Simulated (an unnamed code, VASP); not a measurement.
## TaC in two plane-wave programs

One calculation is typed for both programs; each brings its own data sets. How far apart do they land? The cell is taken from a series of runs on this material, whose earlier steps may have relaxed, scaled, displaced or heated it; both programs get it as it stands.

Calculated with the unnamed code; plane waves, with VASP 6.6.1 beside it; LDA.

### 1. The starting structure

It takes space group I4/mmm (No. 139, tetragonal). The conventional cell has a = 3.090 Å, b = 3.090 Å, c = 4.425 Å, α = 90.00°, β = 90.00°, γ = 90.00°. Nearest to C lie 6 Ta at 2.18 to 2.21 Å. Ta has 6 C at 2.18 to 2.21 Å nearest. Farther neighbours are not listed.

Structure file:

```
C Ta
1.0
     0.00000    2.18482    2.21242
     2.18482    0.00000    2.21242
     2.18482    2.18482    0.00000
C Ta
1 1
Direct
  0.50000 0.50000 0.50000
  0.00000 0.00000 0.00000
```

### 2. VASP: zone-centre phonons, LDA, pair 1

Second derivatives magnify differences that forces hide, and they need a tight electronic threshold.

Lines of VASP's logs that name or quote its potential files are left out.

INCAR

```
SYSTEM = TaC
PREC = Accurate
ENCUT = 600
EDIFF = 1E-08
NELM = 120
ISMEAR = 1
SIGMA = 0.2
LREAL = .FALSE.
ALGO = Normal
GGA = CA
NBANDS = 13
LASPH = .TRUE.
LORBIT = 11
LWAVE = .FALSE.
LCHARG = .FALSE.
ISIF = 2
IBRION = 8
GGA_COMPAT = .FALSE.
KPAR = 2
```

POSCAR

```
TaC
1.0
    0.0000000000      2.1848155343      2.2124199745
    2.1848155343      0.0000000000      2.2124199745
    2.1848155343      2.1848155343      0.0000000000
C Ta
1 1
Direct
    0.5000000000      0.5000000000      0.5000000000
    0.0000000000      0.0000000000      0.0000000000
```

KPOINTS

```
Automatic mesh
0
Gamma
16 16 16
0 0 0
```

Potentials, in the order of the species: C and Ta_pv (LDA family, release 64).

Run with:

```
> mpirun -np 2 vasp_std
```

Numbers of over 12 decimals in the logs are rounded to 6 here.

Output:

```text
[banner, memory and clock lines left out]
running    2 mpi-ranks, on    1 nodes
 distrk:  each k-point on    1 cores,    2 groups
 distr:  one band on    1 cores,    1 groups

 POSCAR found type information on POSCAR C Ta
 POSCAR found :  2 types and       2 ions
 LDA part: xc-table for (Slater(with rela. corr.)+CA(PZ))
 , standard interpolation
 POSCAR, INCAR and KPOINTS ok, starting setup
 FFT: planning ... GRIDC
 FFT: planning ... GRID_SOFT
 FFT: planning ... GRID
 WAVECAR not read
 entering main loop
       N       E                     dE             d eps       ncg     rms          rms(c)
DAV:   1     0.859284702935E+02    0.85928E+02   -0.86984E+03  9090   0.127E+03
DAV:   2    -0.247706771757E+02   -0.11070E+03   -0.10577E+03 10719   0.318E+02
DAV:   3    -0.277475692951E+02   -0.29769E+01   -0.29387E+01 11318   0.465E+01
DAV:   4    -0.277698683150E+02   -0.22299E-01   -0.22279E-01  9907   0.430E+00
DAV:   5    -0.277700252936E+02   -0.15698E-03   -0.15697E-03 11244   0.327E-01    0.266E+01
DAV:   6    -0.243542023747E+02    0.34158E+01   -0.91624E+00 10558   0.272E+01    0.993E+00
DAV:   7    -0.243127361582E+02    0.41466E-01   -0.45106E-01 10714   0.526E+00    0.632E+00
DAV:   8    -0.242811426228E+02    0.31594E-01   -0.10183E-01 10759   0.223E+00    0.107E+00
DAV:   9    -0.242758926464E+02    0.52500E-02   -0.13532E-02 10439   0.722E-01    0.114E-01
DAV:  10    -0.242758727193E+02    0.19927E-04   -0.68327E-04 11064   0.317E-01    0.410E-02
DAV:  11    -0.242758291233E+02    0.43596E-04   -0.85667E-05 10849   0.807E-02    0.716E-03
DAV:  12    -0.242758297019E+02   -0.57863E-06   -0.82484E-06 10674   0.254E-02    0.520E-03
DAV:  13    -0.242758295670E+02    0.13486E-06   -0.11785E-07 11417   0.314E-03    0.355E-03
DAV:  14    -0.242758295175E+02    0.49568E-07   -0.13560E-07 10804   0.254E-03    0.250E-04
DAV:  15    -0.242758295178E+02   -0.27876E-09   -0.34316E-09  5704   0.506E-04
   1 F= -.24275830E+02 E0= -.24276574E+02  d E =0.223372E-02
 Linear response reoptimize wavefunctions to high precision
DAV:   1    -0.242758295179E+02   -0.10709E-09   -0.28551E-10  6307   0.148E-04
DAV:   2    -0.242758295178E+02    0.14552E-10   -0.43736E-11  5072   0.526E-05
 Linear response DOF=           4
 Linear response progress:
  Degree of freedom:   1/  4
       N       E                     dE             d eps       ncg     rms          rms(c)
RMM:   1    -0.126021186083E+00   -0.12602E+00    0.21540E-02 35407   0.222E+00
RMM:   2    -0.120470647455E+00    0.55505E-02   -0.35652E-03 27811   0.417E-01    0.165E-01
RMM:   3    -0.120719628927E+00   -0.24898E-03   -0.99466E-04 24527   0.197E-01    0.768E-02
RMM:   4    -0.121620848703E+00   -0.90122E-03   -0.52381E-04 25869   0.137E-01    0.166E-02
RMM:   5    -0.121652405553E+00   -0.31557E-04   -0.21311E-05 28868   0.354E-02    0.370E-03
RMM:   6    -0.121666742349E+00   -0.14337E-04   -0.18018E-06 29672   0.814E-03    0.133E-03
RMM:   7    -0.121656926153E+00    0.98162E-05   -0.18240E-07 29482   0.234E-03    0.242E-04
RMM:   8    -0.121659414148E+00   -0.24880E-05   -0.32447E-08 30342   0.792E-04    0.115E-04
RMM:   9    -0.121658220823E+00    0.11933E-05    0.93100E-09 29662   0.297E-04    0.137E-05
RMM:  10    -0.121658141033E+00    0.79790E-07   -0.10741E-08 33254   0.956E-05    0.704E-06
RMM:  11    -0.121658191758E+00   -0.50725E-07   -0.56491E-09 31625   0.324E-05    0.194E-06
RMM:  12    -0.121658214646E+00   -0.22887E-07    0.37181E-10 30898   0.143E-05    0.770E-07
RMM:  13    -0.121658216358E+00   -0.17123E-08   -0.20995E-09 21914   0.695E-06    0.344E-07
 first order change of Fermi-energy   0.10944E-03
 force on displaced ion       1 direction 1 : -15.520   0.000   0.000
 Linear response progress:
  Degree of freedom:   2/  4
       N       E                     dE             d eps       ncg     rms          rms(c)
RMM:   1    -0.124450808048E+00   -0.12445E+00    0.28305E-02 19835   0.217E+00
RMM:   2    -0.119747027982E+00    0.47038E-02   -0.33749E-03 15599   0.404E-01    0.161E-01
RMM:   3    -0.119999924164E+00   -0.25290E-03   -0.93885E-04 13683   0.191E-01    0.748E-02
RMM:   4    -0.120882698210E+00   -0.88277E-03   -0.50315E-04 14294   0.134E-01    0.159E-02
RMM:   5    -0.120906462727E+00   -0.23765E-04   -0.19385E-05 16210   0.337E-02    0.351E-03
RMM:   6    -0.120917021350E+00   -0.10559E-04   -0.15114E-06 16475   0.752E-03    0.119E-03
RMM:   7    -0.120907932388E+00    0.90890E-05   -0.17106E-07 16559   0.220E-03    0.226E-04
RMM:   8    -0.120910070438E+00   -0.21380E-05   -0.79323E-08 16849   0.737E-04    0.109E-04
RMM:   9    -0.120908996753E+00    0.10737E-05    0.14425E-08 16501   0.277E-04    0.163E-05
RMM:  10    -0.120908844823E+00    0.15193E-06   -0.14565E-08 18393   0.913E-05    0.792E-06
RMM:  11    -0.120908927362E+00   -0.82539E-07   -0.10222E-08 16865   0.317E-05    0.170E-06
RMM:  12    -0.120908949695E+00   -0.22333E-07    0.69278E-10 17408   0.129E-05    0.671E-07
RMM:  13    -0.120908949862E+00   -0.16734E-09    0.48924E-11 11659   0.533E-06    0.307E-07
 first order change of Fermi-energy   0.23875E-04
 force on displaced ion       1 direction 3 :   0.000   0.000 -13.039
 Linear response progress:
  Degree of freedom:   3/  4
       N       E                     dE             d eps       ncg     rms          rms(c)
RMM:   1    -0.137935110944E+00   -0.13794E+00    0.10871E+01 16668   0.259E+01
RMM:   2    -0.167526913041E+00   -0.29592E-01   -0.28692E-02 25618   0.159E+00    0.124E-01
RMM:   3    -0.166516792855E+00    0.10101E-02   -0.13799E-03 29435   0.261E-01    0.605E-02
RMM:   4    -0.165806168578E+00    0.71062E-03   -0.23609E-04 31669   0.113E-01    0.214E-02
RMM:   5    -0.165601725785E+00    0.20444E-03   -0.23485E-05 32078   0.284E-02    0.418E-03
RMM:   6    -0.165593438984E+00    0.82868E-05   -0.45600E-06 31653   0.957E-03    0.104E-03
RMM:   7    -0.165589312733E+00    0.41263E-05   -0.19854E-06 33225   0.320E-03    0.377E-04
RMM:   8    -0.165590887432E+00   -0.15747E-05   -0.81140E-07 33001   0.139E-03    0.107E-04
RMM:   9    -0.165591847815E+00   -0.96038E-06   -0.27915E-07 31892   0.648E-04    0.515E-05
RMM:  10    -0.165592444178E+00   -0.59636E-06   -0.10746E-07 31692   0.362E-04    0.176E-05
RMM:  11    -0.165592631426E+00   -0.18725E-06   -0.46277E-08 33874   0.195E-04    0.419E-06
RMM:  12    -0.165592640982E+00   -0.95556E-08   -0.21751E-08 33887   0.107E-04    0.241E-06
 first order change of Fermi-energy   0.12784E-04
 force on displaced ion       2 direction 1 : -15.524   0.000   0.000
 Linear response progress:
  Degree of freedom:   4/  4
       N       E                     dE             d eps       ncg     rms          rms(c)
RMM:   1    -0.139902014335E+00   -0.13990E+00    0.10703E+01  9469   0.257E+01
RMM:   2    -0.169022305203E+00   -0.29120E-01   -0.28695E-02 14396   0.159E+00    0.115E-01
RMM:   3    -0.168082224033E+00    0.94008E-03   -0.13261E-03 16453   0.253E-01    0.563E-02
RMM:   4    -0.167405784023E+00    0.67644E-03   -0.21281E-04 17592   0.105E-01    0.205E-02
RMM:   5    -0.167195214135E+00    0.21057E-03   -0.21547E-05 17841   0.268E-02    0.369E-03
RMM:   6    -0.167193826859E+00    0.13873E-05   -0.30748E-06 17542   0.905E-03    0.992E-04
RMM:   7    -0.167190894066E+00    0.29328E-05   -0.18357E-07 18529   0.298E-03    0.361E-04
RMM:   8    -0.167192156948E+00   -0.12629E-05   -0.69707E-07 18331   0.124E-03    0.108E-04
RMM:   9    -0.167193150678E+00   -0.99373E-06   -0.47417E-07 17852   0.561E-04    0.457E-05
RMM:  10    -0.167193597584E+00   -0.44691E-06   -0.22209E-07 17796   0.301E-04    0.186E-05
RMM:  11    -0.167193756472E+00   -0.15889E-06   -0.14588E-07 18692   0.161E-04    0.603E-06
RMM:  12    -0.167193818778E+00   -0.62306E-07   -0.65459E-08 19088   0.872E-05    0.120E-06
RMM:  13    -0.167193801006E+00    0.17773E-07   -0.45197E-08 17305   0.511E-05    0.314E-06
RMM:  14    -0.167193813677E+00   -0.12672E-07   -0.25215E-08 14188   0.318E-05    0.294E-06
RMM:  15    -0.167193833878E+00   -0.20201E-07   -0.16842E-08 15527   0.222E-05    0.191E-06
RMM:  16    -0.167193837464E+00   -0.35859E-08   -0.91821E-09 10879   0.142E-05    0.192E-06
 first order change of Fermi-energy   0.13979E-03
 force on displaced ion       2 direction 3 :   0.000   0.000 -13.039
 Linear response finished
```

Parts of OUTCAR (step 2):

```text
ion  position               nearest neighbor table
   1  0.500  0.500  0.500-   2 2.18   2 2.18   2 2.18   2 2.18   2 2.21   2 2.21
   2  0.000  0.000  0.000-   1 2.18   1 2.18   1 2.18   1 2.18   1 2.21   1 2.21

  LATTYP: Found a body centered tetragonal cell.
 ALAT       =     3.0897957599
 C/A-ratio  =     1.4320816950

 Subroutine GETGRP returns: Found 16 space group operations
 (whereof 16 operations were pure point group operations)

The static configuration has the point symmetry D_4h.

 Found    349 irreducible k-points:

   k-points           NKPTS =    349   k-points in BZ     NKDIM =    349   number of bands    NBANDS=     13

   dimension x,y,z NGX =    28 NGY =   28 NGZ =   28
   dimension x,y,z NGXF=    56 NGYF=   56 NGZF=   56

   ENCUT  =  600.0 eV  44.10 Ry    6.64 a.u.   6.21  6.21  6.17*2*pi/ulx,y,z

   NELECT =      15.0000    total number of electrons

 k-points in reciprocal lattice and weights: Automatic mesh
   0.00000000  0.00000000  0.00000000       0.000
   0.06250000  0.00000000  0.00000000       0.002
   0.12500000  0.00000000  0.00000000       0.002
   0.18750000  0.00000000  0.00000000       0.002
   0.25000000  0.00000000  0.00000000       0.002
   0.31250000  0.00000000  0.00000000       0.002
   0.37500000  0.00000000  0.00000000       0.002
   0.43750000  0.00000000  0.00000000       0.002
   0.50000000  0.00000000  0.00000000       0.001
[...]
-0.31250000  0.18750000  0.50000000       0.001
  -0.25000000  0.25000000  0.50000000       0.000

 average (electrostatic) potential at core
       1 -50.4190       2 -34.9928

  Total        1.5699282      1.5699282      0.2362437      0.0000000      0.0000000      0.0000000
  in kB      119.0866970    119.0866970     17.9202322      0.0000000      0.0000000      0.0000000
  external PRESSURE =      85.3645421 kB  Pullay stress =       0.0000000 kB

  energy-cutoff  :      600.00
  volume of cell :       21.12
      direct lattice vectors                 reciprocal lattice vectors
     0.000000000  2.184815534  2.212419974    -0.228852272  0.228852272  0.225996875
     2.184815534  0.000000000  2.212419974     0.228852272 -0.228852272  0.225996875
     2.184815534  2.184815534  0.000000000     0.228852272  0.228852272 -0.225996875

 POSITION                                       TOTAL-FORCE (eV/Angst)
 -----------------------------------------------------------------------------------
      2.18482      2.18482      2.21242        -0.000000      0.000000      0.000000
      0.00000      0.00000      0.00000         0.000000     -0.000000     -0.000000
 -----------------------------------------------------------------------------------
    total drift:                                0.000000      0.000000      0.000000

 Eigenvectors and eigenvalues of the dynamical matrix
 ----------------------------------------------------

   1 f  =   18.351209 THz   115.304046 2PiTHz  612.130437 cm-1    75.894467 meV
             X         Y         Z           dx          dy          dz
      2.184816  2.184816  2.212420    -0.968368    0.000000    0.000000
      0.000000  0.000000  0.000000     0.249527    0.000000    0.000000

   2 f  =   18.351209 THz   115.304046 2PiTHz  612.130437 cm-1    75.894467 meV
             X         Y         Z           dx          dy          dz
      2.184816  2.184816  2.212420     0.000000   -0.968368    0.000000
      0.000000  0.000000  0.000000     0.000000    0.249527    0.000000

   3 f  =   16.820618 THz   105.687058 2PiTHz  561.075413 cm-1    69.564454 meV
             X         Y         Z           dx          dy          dz
      2.184816  2.184816  2.212420     0.000000    0.000000    0.968377
      0.000000  0.000000  0.000000     0.000000    0.000000   -0.249493

   4 f/i=    0.000019 THz     0.000119 2PiTHz    0.000629 cm-1     0.000078 meV
             X         Y         Z           dx          dy          dz
      2.184816  2.184816  2.212420     0.000000    0.000000    0.249493
      0.000000  0.000000  0.000000     0.000000    0.000000    0.968377

   5 f/i=    0.000662 THz     0.004160 2PiTHz    0.022084 cm-1     0.002738 meV
             X         Y         Z           dx          dy          dz
      2.184816  2.184816  2.212420     0.249527    0.000000    0.000000
      0.000000  0.000000  0.000000     0.968368    0.000000    0.000000

   6 f/i=    0.000662 THz     0.004160 2PiTHz    0.022084 cm-1     0.002738 meV
             X         Y         Z           dx          dy          dz
      2.184816  2.184816  2.212420     0.000000   -0.249527    0.000000
      0.000000  0.000000  0.000000     0.000000   -0.968368    0.000000

 ELASTIC MODULI CONTR FROM IONIC RELAXATION (kBar)
 Direction    XX          YY          ZZ          XY          YZ          ZX
 --------------------------------------------------------------------------------
 XX           0.0000      0.0000      0.0000      0.0000      0.0000      0.0000
 YY           0.0000      0.0000      0.0000      0.0000      0.0000      0.0000
 ZZ           0.0000      0.0000      0.0000      0.0000      0.0000      0.0000
 XY           0.0000      0.0000      0.0000      0.0000      0.0000      0.0000
 YZ           0.0000      0.0000      0.0000      0.0000      0.0000      0.0000
 ZX           0.0000      0.0000      0.0000      0.0000      0.0000      0.0000
 --------------------------------------------------------------------------------
```

(Part 1 of 2 ends here.)

[Lines on the potential files, build, host, timing and source positions are cut from VASP's logs without a mark.]

[Logs are printed without paths, hosts, clocks, repeated set-up lines and the standing remarks that a program may print on its own settings, such as how far it seeks lower states.]

[Hosts, paths, dates, database ids (printed as entryN), source tags and the programs' standing remarks are cut or masked in the printed files.]

[VASP runs that did not converge can be left out without a line of their own.]
